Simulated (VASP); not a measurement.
# MoAs2 in VASP: reference runs

Aim: a first look at MoAs2 with PBE, on the cell as given.

All numbers are computed with VASP 6.6.1; they aren't measurements. Logs are shortened: lines on timing, memory, paths and dates and some standing lists are left out, and cuts for length are marked.

## Step 1: The cell of the first run

The cell holds a slab with vacuum, 12 atoms: a = 3.325 Å, b = 4.830 Å, c = 28.079 Å, α = 90.00°, β = 90.00°, γ = 110.13°.

## Step 2: Single point, PBE (the (0 0 1) slab of MoAs2, cut from the database cell, not relaxed)

File INCAR:

```
SYSTEM = MoAs2
PREC = Accurate ; ENCUT = 520
EDIFF = 1E-7 ; ISMEAR = -1
SIGMA = 0.05 ; LREAL = .FALSE.
LASPH = .TRUE. ; NELM = 100
ALGO = Normal ; ISIF = 2
LWAVE = .FALSE. ; LCHARG = .FALSE.
LDIPOL = .TRUE. ; IDIPOL = 3
DIPOL = 0.5 0.5 0.500 ; GGA = PE
NBANDS = 60
```

File KPOINTS:

```
Automatic mesh
0
G
  9 9 1
  0 0 0
```

File POSCAR:

```
MoAs2
1.0
    3.3245927134      0.0000000000      0.0000000000
   -1.6622963567      4.5349751342      0.0000000000
    0.0000000000      0.0000000000     28.0788760494
As Mo
8 4
Direct
    0.7864699636      0.5729399273      0.2671047084
    0.4871724567      0.9743449133      0.3544507824
    0.7694824494      0.5389648988      0.4050360068
    0.4701849424      0.9403698849      0.4923820808
    0.2053549323      0.4107098646      0.5076179192
    0.9060574253      0.8121148507      0.5949639932
    0.1883674181      0.3767348362      0.6455492176
    0.8890699111      0.7781398223      0.7328952916
    0.1976063245      0.3952126490      0.3310811359
    0.0590485816      0.1180971631      0.4284056533
    0.6164912932      0.2329825864      0.5715943467
    0.4779335503      0.9558671005      0.6689188641
```

Potentials or basis: VASP PAW PBE potentials, release 64 (As, Mo_sv).

On the command line:

```sh
$ cat potpaw_PBE.64/As/POTCAR potpaw_PBE.64/Mo_sv/POTCAR > POTCAR
$ mpirun -np 1 vasp_std > vasp.out
```

OUTCAR:

```text
SYSTEM = MoAs2
   PREC = Accurate
   ENCUT = 520
   EDIFF = 1E-7
   ISMEAR = -1
   LREAL = .FALSE.
   LASPH = .TRUE.
   NELM = 100
   ISIF = 2
   GGA = PE

 ion  position               nearest neighbor table
   1  0.786  0.573  0.267-   9 2.58   9 2.58
   2  0.487  0.974  0.354-   9 2.61   9 2.61   9 2.71  10 2.74  10 2.74
   3  0.769  0.539  0.405-  10 2.61  10 2.61  10 2.71   9 2.74   9 2.74
   4  0.470  0.940  0.492-   5 2.44  10 2.58  10 2.58  11 2.59   5 2.74   5 2.74
   5  0.205  0.411  0.508-   4 2.44  11 2.58  11 2.58  10 2.59   4 2.74   4 2.74
   6  0.906  0.812  0.595-  11 2.61  11 2.61  11 2.71  12 2.74  12 2.74
   7  0.188  0.377  0.646-  12 2.61  12 2.61  12 2.71  11 2.74  11 2.74
   8  0.889  0.778  0.733-  12 2.58  12 2.58
   9  0.198  0.395  0.331-   1 2.58   1 2.58   2 2.61   2 2.61   2 2.71   3 2.74   3 2.74  10 3.01

  10  0.059  0.118  0.428-   4 2.58   4 2.58   5 2.59   3 2.61   3 2.61   3 2.71   2 2.74   2 2.74
                             9 3.01
  11  0.616  0.233  0.572-   5 2.58   5 2.58   4 2.59   6 2.61   6 2.61   6 2.71   7 2.74   7 2.74
                            12 3.01
  12  0.478  0.956  0.669-   8 2.58   8 2.58   7 2.61   7 2.61   7 2.71   6 2.74   6 2.74  11 3.01

  LATTYP: Found a base centered orthorhombic cell.
 ALAT       =     3.3245927134
 B/A-ratio  =     2.7281387677
 C/A-ratio  =     8.4458092975

  Lattice vectors:

 A1 = (   1.6622963567,  -4.5349751342,   0.0000000000)
 A2 = (   1.6622963567,   4.5349751342,   0.0000000000)
 A3 = (   0.0000000000,   0.0000000000,  28.0788760494)

Analysis of symmetry for initial positions (statically):
=====================================================================
 Subroutine PRICEL returns:
 Original cell was already a primitive cell.

 Routine SETGRP: Setting up the symmetry group for a
 base centered orthorhombic supercell.

 Subroutine GETGRP returns: Found  4 space group operations
 (whereof  2 operations were pure point group operations)
 out of a pool of  8 trial point group operations.

The static configuration has the point symmetry C_1h.
 The point group associated with its full space group is C_2h.

Analysis of symmetry for dynamics (positions and initial velocities):
=====================================================================
 Subroutine PRICEL returns:
 Original cell was already a primitive cell.

 Routine SETGRP: Setting up the symmetry group for a
 base centered orthorhombic supercell.

 Subroutine GETGRP returns: Found  4 space group operations
 (whereof  2 operations were pure point group operations)
 out of a pool of  8 trial point group operations.

The dynamic configuration has the point symmetry C_1h.
 The point group associated with its full space group is C_2h.

 Subroutine INISYM returns: Found  4 space group operations
 (whereof  2 operations are pure point group operations),
 and found     1 'primitive' translations

----------------------------------------------------------------------------------------

                                     Primitive cell

  volume of cell :     423.3437

  direct lattice vectors                    reciprocal lattice vectors
     3.324592713  0.000000000  0.000000000     0.300788724  0.110254188  0.000000000
    -1.662296357  4.534975134  0.000000000     0.000000000  0.220508376  0.000000000
     0.000000000  0.000000000 28.078876049     0.000000000  0.000000000  0.035613961

  length of vectors
     3.324592713  4.830034021 28.078876049     0.320358927  0.220508376  0.035613961

  position of ions in fractional coordinates (direct lattice)
     0.786469964  0.572939927  0.267104708
     0.487172457  0.974344913  0.354450782
     0.769482449  0.538964899  0.405036007
     0.470184942  0.940369885  0.492382081
     0.205354932  0.410709865  0.507617919
     0.906057425  0.812114851  0.594963993
     0.188367418  0.376734836  0.645549218
     0.889069911  0.778139822  0.732895292
     0.197606325  0.395212649  0.331081136
     0.059048582  0.118097163  0.428405653
     0.616491293  0.232982586  0.571594347
     0.477933550  0.955867101  0.668918864

  ion indices of the primitive-cell ions
   primitive index   ion index
                 1           1
                 2           2
                 3           3
                 4           4
                 5           5
                 6           6
                 7           7
                 8           8
                 9           9
                10          10
                11          11
[... 21 lines left out ...]
     0.000000000  0.000000000  0.000000000

 Subroutine IBZKPT returns following result:
 ===========================================

 Found     25 irreducible k-points:

 Following reciprocal coordinates:
            Coordinates               Weight
  0.000000  0.000000  0.000000      1.000000
  0.111111  0.000000  0.000000      4.000000
  0.222222  0.000000  0.000000      4.000000
  0.333333 -0.000000  0.000000      4.000000
  0.444444  0.000000  0.000000      4.000000
  0.000000  0.111111  0.000000      2.000000
[... 16 lines left out ...]
  0.333333  0.333333  0.000000      2.000000
  0.000000  0.444444  0.000000      2.000000
   k-points           NKPTS =     25   k-points in BZ     NKDIM =     25   number of bands    NBANDS=     60
   number of dos      NEDOS =    301   number of ions     NIONS =     12
   total plane-waves  NPLWV = 211680
   dimension x,y,z NGX =    28 NGY =   36 NGZ =  210
   dimension x,y,z NGXF=    56 NGYF=   72 NGZF=  420
   ions per type =               8   4
   NGX,Y,Z   is equivalent  to a cutoff of  14.00, 12.39, 12.43 a.u.
   NGXF,Y,Z  is equivalent  to a cutoff of  28.00, 24.78, 24.87 a.u.
 SYSTEM =  MoAs2
   PREC   = accura    normal or accurate (medium, high low for compatibility)
   ISTART =      0    job   : 0-new  1-cont  2-samecut
   ICHARG =      2    charge: 1-file 2-atom 10-const
   ISPIN  =      1    spin polarized calculation?
   LNONCOLLINEAR =      F non collinear calculations
   LSORBIT =      F    spin-orbit coupling
   LASPH  =      T    aspherical Exc in radial PAW
   ENCUT  =  520.0 eV  38.22 Ry    6.18 a.u.   6.18  8.98 52.21*2*pi/ulx,y,z
   NELM   =    100;   NELMIN=  2; NELMDL= -5     # of ELM steps
   EDIFF  = 0.1E-06   stopping-criterion for ELM
   LREAL  =      F    real-space projection
   EDIFFG = 0.1E-05   stopping-criterion for IOM
   NSW    =      0    number of steps for IOM
   IBRION =     -1    ionic relax: 0-MD 1-quasi-New 2-CG
   NFREE  =      0    steps in history (QN), initial steepest desc. (CG)
   ISIF   =      2    stress and relaxation
   ISYM   =      2    0-nonsym 1-usesym 2-fastsym
   POTIM  = 0.5000    time-step for ionic-motion
   TEBEG  =    0.0;   TEEND  =   0.0 temperature during run
   PSTRESS=    0.0 pullay stress
   NELECT =      96.0000    total number of electrons
   NUPDOWN=      -1.0000    fix difference up-down
   EMIN   =  10.00;   EMAX   =-10.00  energy-range for DOS
   EFERMI =   0.00;   METHOD = LEGACY
   ISMEAR =    -1;   SIGMA  =   0.05  broadening in eV -4-tet -1-fermi 0-gaus
   EFERMI_NEDOS =   21; number of points for ismear=-14 and -15
   IALGO  =     38    algorithm
   IMIX   =      4    mixing-type and parameters
     AMIX     =   0.40;   BMIX     =  1.00
     AMIX_MAG =   1.60;   BMIX_MAG =  1.00
  volume/ion in A,a.u.               =      35.28       238.07
  Fermi-wavevector in a.u.,A,eV,Ry     =   0.998315  1.886542 13.560010  0.996633
  Thomas-Fermi vector in A             =   2.130530
   LORBIT       =      0    0 simple, 1 ext, 2 COOP (PROOUT), +10 PAW based schemes
   GGA     = PE    functional components
   LHFCALC =     F    Hartree Fock is set to
   AEXX    =    0.0000 exact exchange contribution
   IVDW    =     0    specifies the selected vdW correction
   LEPSILON=     F    determine dielectric tensor
   LRPA    =     F    only Hartree local field effects (RPA)
 non-spin polarized calculation
  energy-cutoff  :      520.00
  volume of cell :      423.34
 maximum number of plane-waves:     11446
 NGX is ok and might be reduce to    28
   NGX = 13   NGY = 17   NGZ =105

 number of electron      96.0000007 magnetization

 dipolmoment           0.000000      0.000000      0.000000 electrons x Angstroem

 Free energy of the ion-electron system (eV)
  ---------------------------------------------------
  ext. energy  EPLUGINS =         0.00000000
  ---------------------------------------------------
  free energy    TOTEN  =       -81.72969156 eV

  energy without entropy =      -81.66481961  energy(sigma->0) =      -81.69725559

 E-fermi :   1.4911     XC(G=0):  -6.4135

 val. band max:        1.4794771895   @ k =   0.4444   0.0000   0.0000
 cond. band min:       1.5073920792   @ k =   0.4444   0.1111   0.0000
 fundamental gap:      0.0279148898
 Fermi energy:         1.4910624037

 k-point     1 :       0.0000    0.0000    0.0000
  band No.  band energies     occupation
      1     -59.6488      2.00000
      2     -59.6485      2.00000
      3     -59.4850      2.00000
      4     -59.4850      2.00000
      5     -33.8555      2.00000
      6     -33.8442      2.00000
[... 1501 lines left out ...]
     59       4.3248      0.00000
     60       4.3917      0.00000

 [... further k-points ...]

------------------------ aborting loop because EDIFF is reached ----------------------------------------

 vacuum level on the upper side and lower side of the slab       (xc-potential included)        -0.083        -0.083

  FORCE on cell =-STRESS in cart. coord.  units (eV):
  Direction    XX          YY          ZZ          XY          YZ          ZX
  --------------------------------------------------------------------------------------
  -------------------------------------------------------------------------------------
  Total       -7.0979953      0.0650902     -2.1599627      0.0000000     -2.1950016      0.0000000
  in kB      -26.8629197      0.2463388     -8.1745482      0.0000000     -8.3071557      0.0000000
  external PRESSURE =     -11.5970430 kB  Pullay stress =       0.0000000 kB

 VOLUME and BASIS-vectors are now :
 -----------------------------------------------------------------------------
  energy-cutoff  :      520.00
  volume of cell :      423.34
      direct lattice vectors                 reciprocal lattice vectors
     3.324592713  0.000000000  0.000000000     0.300788724  0.110254188  0.000000000
    -1.662296357  4.534975134  0.000000000     0.000000000  0.220508376  0.000000000
     0.000000000  0.000000000 28.078876049     0.000000000  0.000000000  0.035613961

 POSITION                                       TOTAL-FORCE (eV/Angst)
 -----------------------------------------------------------------------------------
      1.66230      2.59827      7.50000        -0.000000      0.034869      0.554004
      0.00000      4.41863      9.95258        -0.000000     -0.307057     -0.547718
      1.66230      2.44419     11.37296         0.000000      0.145937     -0.333371
     -0.00000      4.26455     13.82554         0.000000      0.027984     -0.086457
     -0.00000      1.86256     14.25334         0.000000     -0.027984      0.086457
      1.66230      3.68292     16.70592        -0.000000     -0.145937      0.333371
      0.00000      1.70848     18.12630         0.000000      0.307057      0.547718
      1.66230      3.52884     20.57888         0.000000     -0.034869     -0.554004
      0.00000      1.79228      9.29639         0.000000      0.534826      0.103267
      0.00000      0.53557     12.02915         0.000000     -0.401716      0.049366
      1.66230      1.05657     16.04973        -0.000000      0.401716     -0.049366
      0.00000      4.33483     18.78249        -0.000000     -0.534826     -0.103267
 -----------------------------------------------------------------------------------
    total drift:                               -0.000014     -0.000012      0.000037

  FREE ENERGIE OF THE ION-ELECTRON SYSTEM (eV)
  ---------------------------------------------------
  free  energy   TOTEN  =       -81.7296915620 eV

  energy  without entropy=      -81.6648196140  energy(sigma->0) =      -81.69725559

 vacuum level on the upper side and lower side of the slab         6.694         6.694
```

Wall time 13 min (1 thread of Intel Xeon 6975P-C (Granite Rapids), shared host); peak memory 0.79 GiB.

What came out:

```yaml
Free_energy: -81.7297 eV
Largest_force: 0.628 eV/Å
Band_gap_on_the_k_mesh: none (metal or under the smearing width)
```

Forces in eV/Å, atoms in the order of the input:
```
As   0.000  0.035  0.554
As   0.000 -0.307 -0.548
As   0.000  0.146 -0.333
As   0.000  0.028 -0.086
As   0.000 -0.028  0.086
As   0.000 -0.146  0.333
As   0.000  0.307  0.548
As   0.000 -0.035 -0.554
Mo   0.000  0.535  0.103
Mo   0.000 -0.402  0.049
Mo   0.000  0.402 -0.049
Mo   0.000 -0.535 -0.103
```
